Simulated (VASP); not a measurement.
## ZrSeS under changes of volume

One of the cells (25.817 Å³/atom); the others are scaled copies at fixed shape and fractional positions:

```
CELL_PARAMETERS angstrom
3.77486 0.00000 0.00000
-1.88743 3.26912 0.00000
0.00000 0.00000 6.27611
ATOMIC_POSITIONS crystal
Zr 0.00000 0.00000 0.01251
Se 0.66667 0.33333 0.75338
S 0.33333 0.66667 0.23411
```

The cell comes from a database or a generator and needn't be the stable form of this composition.

| Quantity | Value |
| --- | --- |
| Program | VASP 6.6.1 |
| Functional | PBE |
| Potentials or basis | VASP PAW PBE potentials, release 64 (Zr_sv, Se, S) |
| Cutoff | 520 eV |
| k mesh | 8 × 8 × 5 |
| Occupations | fermi-dirac, width 0.05 eV |
| Spin | no spin polarisation |

| volume (Å³/atom) | energy over the lowest point (meV/atom) | pressure (GPa) | gap on the mesh (eV) | largest force (eV/Å) |
| --- | --- | --- | --- | --- |
| 23.792 | ? | ? | ? | ? |
| 24.298 | 14.12 | 4.2 | 0.65 | 0.630 |
| 24.804 | 3.84 | 2.3 | 0.68 | 0.379 |
| 25.817 | 0.00 | -1.0 | 0.73 | 0.178 |
| 26.323 | 5.37 | -2.4 | 0.75 | 0.372 |
| 26.829 | 15.00 | -3.7 | 0.77 | 0.553 |

Problem. What does the run at 23.792 Å³/atom give?

Solution. Energy over the lowest point 30.76 meV/atom; pressure 6.3 GPa; gap on the mesh 0.62 eV; largest force 0.900 eV/Å.

Worked out: A Birch-Murnaghan fit of order 3 (a polynomial in V^(-2/3)) to the other rows has its minimum at 25.49 Å³/atom with B0 = V·E''(V) = 80 GPa and B' = 4.1 at fixed shape and positions, which overstates the stiffness. It gives 30.77 meV/atom at 23.792 Å³/atom, against the run's 30.76, and -dE/dV = 6.4 GPa, against 6.3. 

Energies are extrapolated to zero smearing.

Caveats: an odd mesh through Γ misses points on the zone boundary, where band edges often lie; this functional lacks dispersion, which binds the layers, so the pressure and a relaxed spacing across them are unreliable. Spin-orbit coupling on Se, Zr is left out.

Time and hardware: 6 timed runs behind this (PBE equation of state; inputs of 3 atoms) needed 43 to 47 s of wall time each (median 44 s), on one MPI rank of Intel Xeon Platinum 8488C (Sapphire Rapids). Launch command: `mpirun -np 1 vasp_std > vasp.out`. The hosts were shared with other jobs.
